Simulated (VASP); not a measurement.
# CdAg (Pm-3m) in VASP: notebook, part 2 of 2

VASP 6.6.1.

## Step 4: Relaxation of cell and atoms, PBEsol

This run uses another cell than the first one, of 18.46 Å³/atom.

Contents of INCAR:

```
PREC = Accurate
ENCUT = 600
EDIFF = 1E-6
ISMEAR = 0
SIGMA = 0.1
LREAL = F
LASPH = T
NELM = 100
ALGO = Normal
ISIF = 3
LWAVE = F
LCHARG = F
GGA = PS
IBRION = 2
NSW = 100
EDIFFG = -0.005
```

Contents of KPOINTS:

```
Automatic mesh
0
Gamma
  12 12 12
```

Contents of POSCAR:

```
CdAg
1.0
    3.3300000000      0.0000000000      0.0000000000
    0.0000000000      3.3300000000      0.0000000000
    0.0000000000      0.0000000000      3.3300000000
Cd Ag
1 1
Direct
    0.5000000000      0.5000000000      0.5000000000
    0.0000000000      0.0000000000      0.0000000000
```

Potentials or basis: VASP PAW PBE potentials, release 64 (Cd, Ag).

Command:

```sh
cat potpaw_PBE.64/Cd/POTCAR potpaw_PBE.64/Ag/POTCAR > POTCAR
mpirun -np 1 vasp_std > vasp.out
```

OUTCAR:

```text
PREC = Accurate
   ENCUT = 600
   EDIFF = 1E-6
   ISMEAR = 0
   LREAL = F
   LASPH = T
   NELM = 100
   ISIF = 3
   GGA = PS
   IBRION = 2
   NSW = 100
   EDIFFG = -0.005

 ion  position               nearest neighbor table
   1  0.500  0.500  0.500-   2 2.88   2 2.88   2 2.88   2 2.88   2 2.88   2 2.88   2 2.88   2 2.88

   2  0.000  0.000  0.000-   1 2.88   1 2.88   1 2.88   1 2.88   1 2.88   1 2.88   1 2.88   1 2.88

  LATTYP: Found a simple cubic cell.
 ALAT       =     3.3300000000

  Lattice vectors:

 A1 = (   3.3300000000,   0.0000000000,   0.0000000000)
 A2 = (   0.0000000000,   3.3300000000,   0.0000000000)
 A3 = (   0.0000000000,   0.0000000000,   3.3300000000)

Analysis of symmetry for initial positions (statically):
=====================================================================
 Subroutine PRICEL returns:
 Original cell was already a primitive cell.

 Routine SETGRP: Setting up the symmetry group for a
 simple cubic supercell.

 Subroutine GETGRP returns: Found 48 space group operations
 (whereof 48 operations were pure point group operations)
 out of a pool of 48 trial point group operations.

The static configuration has the point symmetry O_h .

Analysis of symmetry for dynamics (positions and initial velocities):
=====================================================================
 Subroutine PRICEL returns:
[... 234 lines left out ...]
  ---------------------------------------------------
  ext. energy  EPLUGINS =         0.00000000
  ---------------------------------------------------
  free energy    TOTEN  =        -4.65335198 eV

  energy without entropy =       -4.65072034  energy(sigma->0) =       -4.65203616

 E-fermi :   5.7825     XC(G=0): -12.1106

 val. band max:        5.7738818976   @ k =   0.5000   0.3333   0.3333
 cond. band min:       5.8590346991   @ k =   0.3333   0.2500   0.0000
 fundamental gap:      0.0851528016
 Fermi energy:         5.7824755235

 k-point     1 :       0.0000    0.0000    0.0000
  band No.  band energies     occupation
      1      -3.6159      2.00000
      2      -3.6159      2.00000
      3      -3.1282      2.00000
      4      -2.8729      2.00000
      5      -2.8729      2.00000
      6      -2.8729      2.00000
      7       0.5941      2.00000
      8       0.5941      2.00000
      9       1.5025      2.00000
     10       1.5025      2.00000
     11       1.5025      2.00000
     12      10.8669      0.00000
     13      10.8669      0.00000
     14      10.8669      0.00000
[... 401 lines left out ...]
      2      -3.3483      2.00000
      3      -3.1475      2.00000
      4      -3.0744      2.00000
      5      -2.6756      2.00000
      6      -0.1609      2.00000
      7       0.6955      2.00000
      8       1.2327      2.00000
      9       1.2523      2.00000
     10       1.4063      2.00000
     11       2.2873      2.00000
     12       4.7644      2.00000
     13       8.2731      0.00000
     14      10.6844      0.00000
     15      16.2994      0.00000

 [... further k-points ...]

------------------------ aborting loop because EDIFF is reached ----------------------------------------

  FORCE on cell =-STRESS in cart. coord.  units (eV):
  Direction    XX          YY          ZZ          XY          YZ          ZX
  --------------------------------------------------------------------------------------
  -------------------------------------------------------------------------------------
  Total       -0.0042319     -0.0042319     -0.0042319     -0.0000000     -0.0000000     -0.0000000
  in kB       -0.1864105     -0.1864105     -0.1864105     -0.0000000     -0.0000000     -0.0000000
  external PRESSURE =      -0.1864105 kB  Pullay stress =       0.0000000 kB
[... 17 lines left out ...]
  FREE ENERGIE OF THE ION-ELECTRON SYSTEM (eV)
  ---------------------------------------------------
  free  energy   TOTEN  =        -4.6533519797 eV

  energy  without entropy=       -4.6507203390  energy(sigma->0) =       -4.65203616

 reached required accuracy - stopping structural energy minimisation
```

It took 45 s on 1 thread of Intel Xeon 6975P-C (Granite Rapids), shared host; peak memory 0.2 GiB.

What came out:

```yaml
Free_energy: -4.6534 eV
Relaxed_volume: 18.19 Å³/atom
Relaxed_cell: a = 3.313 Å, b = 3.313 Å, c = 3.313 Å, α = 90.00°, β = 90.00°, γ = 90.00°
Space_group_after_relaxing_to_0.1_Å: Pm-3m (No. 221)
Energy_gained_by_relaxing: 1.2 meV/atom
Ionic_steps: 3
Pressure_after_relaxing: 0.0 GPa
Band_gap_on_the_k_mesh: zero (an odd number of electrons rules out a gap without spin polarisation)
```

Step by step:
| step | energy change (eV) | largest force (eV/Å) | pressure (GPa) | volume (Å³) |
| --- | --- | --- | --- | --- |
| 1 | 0.0000 | 0.0000 | -1.40 | 36.93 |
| 2 | -0.0017 | 0.0000 | 0.82 | 36.07 |
| 3 | -0.0025 | 0.0000 | -0.02 | 36.37 |

Final structure:
```xyz
2
Lattice="3.3133 0.0000 0.0000 0.0000 3.3133 0.0000 0.0000 0.0000 3.3133" Properties=species:S:1:pos:R:3 pbc="T T T"
Cd    1.6566    1.6566    1.6566
Ag    0.0000    0.0000    0.0000
```

Caveat: the PAW data sets were made with another functional, which shifts forces and pressure a little.

## Step 5: Single point, PBEsol

Contents of INCAR:

```
SYSTEM = CdAg
  PREC = Accurate
  ENCUT = 520
  EDIFF = 1E-7
  ISMEAR = 0
  SIGMA = 0.15
  LREAL = .False.
  LASPH = .True.
  NELM = 100
  ALGO = Normal
  ISIF = 2
  LWAVE = .False.
  LCHARG = .True.
  GGA = PS
  LELF = .True.
  LVHAR = .True.
  NBANDS = 18
```

Contents of KPOINTS:

```
regular mesh
0
Gamma
  18 18 18
  0 0 0
```

Contents of POSCAR:

```
CdAg
1.0
    3.3097430481      0.0000000000      0.0000000000
    0.0000000000      3.3097430481      0.0000000000
    0.0000000000      0.0000000000      3.3097430481
Cd Ag
1 1
Direct
    0.5000000000      0.5000000000      0.5000000000
    0.0000000000      0.0000000000      0.0000000000
```

Command:

```sh
cat potpaw_PBE.64/Cd/POTCAR potpaw_PBE.64/Ag/POTCAR > POTCAR
mpirun -np 1 vasp_std > vasp.out
```

It took 56 s on 1 thread of Intel Xeon 6975P-C (Granite Rapids), shared host; peak memory 0.27 GiB.

It converged, with:

* Free energy: -4.6571 eV
* Pressure: 0.3 GPa
* Band gap on the k mesh: zero (an odd number of electrons rules out a gap without spin polarisation)

Levels at points of the mesh, in eV from the Fermi level:
```
           k point  band 8  band 9  band 10  band 11  band 12  band 13  band 14  band 15  band 16  band 17
(0.00, 0.00, 0.00)   -5.25   -4.34    -4.34    -4.34     5.04     5.04     5.04     9.81    10.92    10.92
(0.50, 0.00, 0.00)   -5.04   -5.04    -4.79    -4.52    -2.90    10.46    10.46    10.82    10.82    11.48
(0.50, 0.50, 0.00)   -4.43   -4.43    -4.09    -1.55    -1.55     1.47     1.91    11.39    11.90    11.90
(0.50, 0.50, 0.50)   -5.88   -4.07    -4.07     2.44     4.17     4.17     4.17     4.34     4.34     4.34
```

Caveat: the PAW data sets were made with another functional, which shifts forces and pressure a little.

## Step 6: Summary

| task | cell | k mesh | cutoff (eV) | smearing | gap on the mesh (eV) | pressure (GPa) |
| --- | --- | --- | --- | --- | --- | --- |
| single point | a = 3.310 Å, 2 atoms | 20 × 20 × 20 | 520 | gaussian 0.15 eV | none | 0.3 |
| single point | a = 3.310 Å, 2 atoms | 12 × 12 × 12 | 520 | gaussian 0.1 eV | none | 0.4 |
| relaxation of cell and atoms | relaxed from a = 3.330 Å, 2 atoms | 12 × 12 × 12 | 600 | gaussian 0.1 eV | none | 0.0 |
| single point | a = 3.310 Å, 2 atoms | 18 × 18 × 18 | 520 | gaussian 0.15 eV | none | 0.3 |

Alike in all rows: level PBEsol; potentials or basis VASP PAW PBE potentials, release 64 (Cd, Ag); no spin polarisation.

Caveats: the PAW data sets were made with another functional, which shifts forces and pressure a little.

Absolute energies hang on the potentials; compare differences alone.

The gap in the log of VASP goes by the Fermi energy; the results here count the filled bands.